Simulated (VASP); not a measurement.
# Ta2O5 (C2) in VASP: a series of runs, part 3 of 3

VASP 6.6.1. Earlier steps stand in the parts before.

## Step 6: Single point, r2SCAN (strain +0.000 along x and y, -0.030 along z)

Input file POSCAR:

```
Ta2O5
1.0
    3.0140615553     -2.5646497160      0.0078131216
    3.0140615553      2.5646497160      0.0078131216
   -2.7406136253      0.0000000000      4.9226720239
Ta O
2 5
Direct
    0.2283136835      0.1530344410      0.2937755656
    0.8469655590      0.7716863165      0.7062244344
    0.6330858335      0.2167974832      0.6478207565
    0.2364297572      0.1138242488      0.9596519125
    0.2768258988      0.7231741012      0.5000000000
    0.8861757512      0.7635702428      0.0403480875
    0.7832025168      0.3669141665      0.3521792435
```

Input file INCAR.step1:

```
ALGO     = Normal         # electronic algorithm
EDIFF    = 1E-4           # SCF threshold, eV
ENCUT    = 520            # plane-wave cutoff, eV
GGA      = PE             # functional
ISMEAR   = 0              # smearing method
LASPH    = T              # aspherical terms in the spheres
LCHARG   = F              # write CHGCAR
LREAL    = F              # projectors in reciprocal space
LWAVE    = T              # write WAVECAR
NBANDS   = 35             # bands
NELM     = 80             # most SCF steps
PREC     = Accurate       # precision mode
SIGMA    = 0.05           # smearing width, eV
```

Input file INCAR.step2:

```
ALGO     = Normal         # electronic algorithm
EDIFF    = 1E-6           # SCF threshold, eV
ENCUT    = 520            # plane-wave cutoff, eV
ISIF     = 2              # what is computed and relaxed
ISMEAR   = 0              # smearing method
ISTART   = 1            
LASPH    = T              # aspherical terms in the spheres
LCHARG   = T              # write CHGCAR
LELF     = T              # ELF
LMIXTAU  = T            
LREAL    = F              # projectors in reciprocal space
LVHAR    = T            
LWAVE    = F              # write WAVECAR
METAGGA  = R2SCAN         # meta-GGA
NBANDS   = 35             # bands
NELM     = 80             # most SCF steps
PREC     = Accurate       # precision mode
SIGMA    = 0.05           # smearing width, eV
```

Input file KPOINTS:

```
k-points
0
Gamma
  6 6 6
```

Potentials or basis: VASP PAW PBE potentials, release 64 (Ta_pv, O).

Launch:

```
cat potpaw_PBE.64/Ta_pv/POTCAR potpaw_PBE.64/O/POTCAR > POTCAR
cp INCAR.step1 INCAR
mpirun -np 1 vasp_std > vasp.out
cp INCAR.step2 INCAR
mpirun -np 1 vasp_std > vasp.out
```

OUTCAR:

```text
EDIFF = 1E-6
   ENCUT = 520
   ISIF = 2
   ISMEAR = 0
   ISTART = 1
   LASPH = T
   LREAL = F
   METAGGA = R2SCAN
   NELM = 80
   PREC = Accurate

 ion  position               nearest neighbor table
   1  0.228  0.153  0.294-   4 1.84   7 1.92   6 1.97   3 2.00   5 2.13   5 2.34   7 2.35   2 2.98
                             2 3.30   2 3.30   2 3.30
   2  0.847  0.772  0.706-   6 1.84   3 1.92   4 1.97   7 2.00   5 2.13   5 2.34   3 2.35   1 2.98
                             1 3.30   1 3.30   1 3.30
   3  0.633  0.217  0.648-   2 1.92   1 2.00   2 2.35
   4  0.236  0.114  0.960-   1 1.84   2 1.97
   5  0.277  0.723  0.500-   2 2.13   1 2.13   2 2.34   1 2.34
   6  0.886  0.764  0.040-   2 1.84   1 1.97
[... 1126 lines left out ...]
  Total        4.6946021      3.2251512     11.6254591      0.0000000      0.0000000      0.2660211
  in kB       98.6897359     67.7989985    244.3899325      0.0000000      0.0000000      5.5922845
  external PRESSURE =     136.9595556 kB  Pullay stress =       0.0000000 kB

 VOLUME and BASIS-vectors are now :
 -----------------------------------------------------------------------------
  energy-cutoff  :      520.00
  volume of cell :       76.21
      direct lattice vectors                 reciprocal lattice vectors
     3.014061555 -2.564649716  0.007813122     0.165650051 -0.194958398  0.092222839
     3.014061555  2.564649716  0.007813122     0.165650051  0.194958398  0.092222839
    -2.740613625  0.000000000  4.922672024    -0.000525830  0.000000000  0.202848961

 POSITION                                       TOTAL-FORCE (eV/Angst)
 -----------------------------------------------------------------------------------
      0.34428     -0.19306      1.44914        -0.109692      0.063748      1.446436
      2.94323     -0.19306      3.48916         0.109692      0.063748     -1.446436
      0.78617     -1.06763      3.19565        -0.011134      0.004742      0.492816
     -1.57435     -0.31444      4.72679         0.938587     -0.062819     -0.721314
      1.64375      1.14473      2.46915         0.000000     -0.011343      0.000000
      4.86186     -0.31444      0.21151        -0.938587     -0.062819      0.721314
      2.50134     -1.06763      1.74265         0.011134      0.004742     -0.492816
 -----------------------------------------------------------------------------------
    total drift:                               -0.000000     -0.002787      0.000000

  FREE ENERGIE OF THE ION-ELECTRON SYSTEM (eV)
  ---------------------------------------------------
  free  energy   TOTEN  =      -145.5123749711 eV

  energy  without entropy=     -145.5123749711  energy(sigma->0) =     -145.51237497
```

OUTCAR.step1:

```text
EDIFF = 1E-4
   ENCUT = 520
   GGA = PE
   ISMEAR = 0
[... 1158 lines left out ...]
     -1.57435     -0.31444      4.72679         1.242871     -0.088986     -0.859573
      1.64375      1.14473      2.46915         0.000000      0.113771     -0.000000
      4.86186     -0.31444      0.21151        -1.242871     -0.088986      0.859573
      2.50134     -1.06763      1.74265        -0.096010      0.124380     -0.621326
 -----------------------------------------------------------------------------------
    total drift:                               -0.000000      0.000389      0.000000

  FREE ENERGIE OF THE ION-ELECTRON SYSTEM (eV)
  ---------------------------------------------------
  free  energy   TOTEN  =       -65.1347550124 eV

  energy  without entropy=      -65.1347550124  energy(sigma->0) =      -65.13475501
```

OSZICAR.step1:

```text
N       E                     dE             d eps       ncg     rms          rms(c)
DAV:   1     0.473301135680E+03    0.47330E+03   -0.29702E+04  4760   0.153E+03
DAV:   2    -0.463587676944E+02   -0.51966E+03   -0.50085E+03  5719   0.436E+02
DAV:   3    -0.796925916259E+02   -0.33334E+02   -0.33141E+02  5324   0.112E+02
DAV:   4    -0.801349019356E+02   -0.44231E+00   -0.44123E+00  6151   0.137E+01
DAV:   5    -0.801405152884E+02   -0.56134E-02   -0.56111E-02  5628   0.149E+00    0.508E+01
DAV:   6    -0.655822794333E+02    0.14558E+02   -0.65014E+01  5259   0.523E+01    0.179E+01
DAV:   7    -0.652544699945E+02    0.32781E+00   -0.41977E+00  5410   0.128E+01    0.136E+01
DAV:   8    -0.651598541828E+02    0.94616E-01   -0.57944E-01  5650   0.635E+00    0.362E+00
DAV:   9    -0.651353030072E+02    0.24551E-01   -0.54231E-02  5624   0.197E+00    0.646E-01
DAV:  10    -0.651344178647E+02    0.88514E-03   -0.84321E-03  5887   0.599E-01    0.204E-01
DAV:  11    -0.651347425048E+02   -0.32464E-03   -0.14056E-03  5883   0.297E-01    0.724E-02
DAV:  12    -0.651347550124E+02   -0.12508E-04   -0.26693E-04  4151   0.143E-01
   1 F= -.65134755E+02 E0= -.65134755E+02  d E =-.370812E-17
```

It took 6 min on 1 thread of Intel Xeon Platinum 8488C (Sapphire Rapids), shared host; peak memory 0.29 GiB.

Results:

| Quantity | Value |
| --- | --- |
| Free energy | -145.5124 eV |
| Pressure | 13.7 GPa |
| Largest force | 1.452 eV/Å |
| Band gap on the k mesh | 2.89 eV (least direct gap 3.45 eV) |

Forces on the atoms (eV/Å):
```
Ta  -0.110  0.064  1.446
Ta   0.110  0.064 -1.446
O   -0.011  0.005  0.493
O    0.939 -0.063 -0.721
O    0.000 -0.011  0.000
O   -0.939 -0.063  0.721
O    0.011  0.005 -0.493
```

Stress tensor (GPa, compression positive):
```
 9.87  0.00  0.56
 0.00  6.78  0.00
 0.56  0.00 24.44
```

Caveat: the cell differs from its parent crystal (strain +0.000 along x and y, -0.030 along z); the stress differs along the axes, from 7 to 24 GPa; the PAW data sets were made with another functional, which shifts forces and pressure a little; spin-orbit coupling is left out, which moves the levels of the heavy elements.

## Step 7: Single point, r2SCAN (strain -0.015 along x and y, +0.000 along z)

Edit POSCAR of step 6 so:

```diff
@@ -2,5 +2,5 @@
 1.0
-    3.0140615553     -2.5646497160      0.0078131216
-    3.0140615553      2.5646497160      0.0078131216
-   -2.7406136253      0.0000000000      4.9226720239
+    2.9688506320     -2.5261799703      0.0080547645
+    2.9688506320      2.5261799703      0.0080547645
+   -2.6995044209      0.0000000000      5.0749196123
 Ta O
```

Input file INCAR.step1:

```
PREC     = Accurate       # precision mode
ENCUT    = 520            # plane-wave cutoff, eV
ISMEAR   = 0              # smearing method
SIGMA    = 0.05           # smearing width, eV
LREAL    = F              # projectors in reciprocal space
LASPH    = T              # aspherical terms in the spheres
NELM     = 100            # most SCF steps
NBANDS   = 35             # bands
GGA      = PE             # functional
ALGO     = Normal         # electronic algorithm
EDIFF    = 1E-4           # SCF threshold, eV
LWAVE    = T              # write WAVECAR
LCHARG   = F              # write CHGCAR
```

Input file INCAR.step2:

```
PREC     = Accurate       # precision mode
ENCUT    = 520            # plane-wave cutoff, eV
EDIFF    = 1E-6           # SCF threshold, eV
ISMEAR   = 0              # smearing method
SIGMA    = 0.05           # smearing width, eV
LREAL    = F              # projectors in reciprocal space
LASPH    = T              # aspherical terms in the spheres
NELM     = 100            # most SCF steps
ALGO     = Normal         # electronic algorithm
ISIF     = 2              # what is computed and relaxed
LWAVE    = F              # write WAVECAR
LCHARG   = F              # write CHGCAR
METAGGA  = R2SCAN         # meta-GGA
LMIXTAU  = T            
NBANDS   = 35             # bands
ISTART   = 1
```

Input file KPOINTS:

```
regular mesh
0
Gamma
  6 6 6
```

Launch:

```
cat potpaw_PBE.64/Ta_pv/POTCAR potpaw_PBE.64/O/POTCAR > POTCAR
cp INCAR.step1 INCAR
mpirun -np 1 vasp_std > vasp.out
cp INCAR.step2 INCAR
mpirun -np 1 vasp_std > vasp.out
```

Wall time 6.2 min (1 thread of Intel Xeon Platinum 8488C (Sapphire Rapids), shared host); peak memory 0.3 GiB.

Results (log left out):

```
Free energy            : -145.6227 eV
Pressure               : 9.9 GPa
Largest force          : 0.785 eV/Å
Band gap on the k mesh : 2.89 eV (least direct gap 3.40 eV)
```

Forces in eV/Å, atoms in the order of the input:
```
Ta   0.149 -0.692 -0.123
Ta  -0.149 -0.692  0.123
O    0.400  0.557  0.216
O    0.741 -0.071 -0.248
O    0.000  0.411  0.000
O   -0.741 -0.071  0.248
O   -0.400  0.557 -0.216
```

Stress tensor (GPa, compression positive):
```
10.61  0.00  1.21
 0.00  9.91  0.00
 1.21  0.00  9.27
```

Levels at points of the mesh, in eV from the valence-band top:
```csv
k point,band 23,band 24,band 25,band 26,band 27,band 28,band 29,band 30
"(0.00, 0.00, 0.00)",-1.81,-1.47,-1.04,0.00,4.06,4.42,4.74,5.11
"(0.50, 0.00, 0.00)",-1.57,-1.02,-0.75,-0.61,2.89,4.35,4.73,5.28
"(0.50, 0.50, 0.00)",-1.49,-1.01,-0.32,-0.16,3.36,3.56,4.51,5.36
"(0.00, 0.00, 0.50)",-1.95,-1.09,-0.92,-0.68,4.57,4.67,4.68,5.34
"(0.50, 0.00, 0.50)",-1.67,-1.30,-1.10,-0.51,3.78,4.27,4.79,5.34
"(0.50, 0.50, 0.50)",-1.85,-0.90,-0.67,-0.02,3.38,3.89,4.13,4.96
```

Caveat: the cell differs from its parent crystal (strain -0.015 along x and y, +0.000 along z); the cell stands under pressure; the PAW data sets were made with another functional, which shifts forces and pressure a little; spin-orbit coupling is left out, which moves the levels of the heavy elements. A k mesh can miss the band edges.

## Step 8: Summary

```tsv
cell	gap on the mesh (eV)	pressure (GPa)	largest force (eV/Å)
a = 4.076, b = 4.076, c = 5.741 Å, angles 111.9, 111.9, 80.8°, 7 atoms	2.75	-6.2	1.47
a = 4.017, b = 4.017, c = 5.854 Å, angles 111.1, 111.1, 80.8°, 7 atoms	2.77	-9.5	0.67
a = 4.076, b = 4.076, c = 5.807 Å, angles 111.6, 111.6, 80.8°, 7 atoms	2.74	-10.8	1.01
a = 3.839, b = 3.839, c = 5.864 Å, angles 110.1, 110.1, 80.8°, 7 atoms	2.44	7.6	2.09
a = 3.958, b = 3.958, c = 5.634 Å, angles 111.6, 111.6, 80.8°, 7 atoms	2.89	13.7	1.45
a = 3.898, b = 3.898, c = 5.748 Å, angles 110.8, 110.8, 80.8°, 7 atoms	2.89	9.9	0.78
```

Alike in all rows: task single point; level r2SCAN; potentials or basis VASP PAW PBE potentials, release 64 (Ta_pv, O); no spin polarisation; k mesh 6 × 6 × 6; cutoff (eV) 520; smearing gaussian 0.05 eV.

Caveats: the PAW data sets were made with another functional, which shifts forces and pressure a little; spin-orbit coupling is left out, which moves the levels of the heavy elements; the cell stands under tension (at least some runs); the stress differs along the axes, from -10 to 1 GPa (at least some runs); the stress differs along the axes, from -4 to 14 GPa (at least some runs); the stress differs along the axes, from 7 to 24 GPa (at least some runs); the cell stands under pressure (at least some runs).

Total energies depend on the potentials used, so only differences within one code and one set of settings carry meaning.
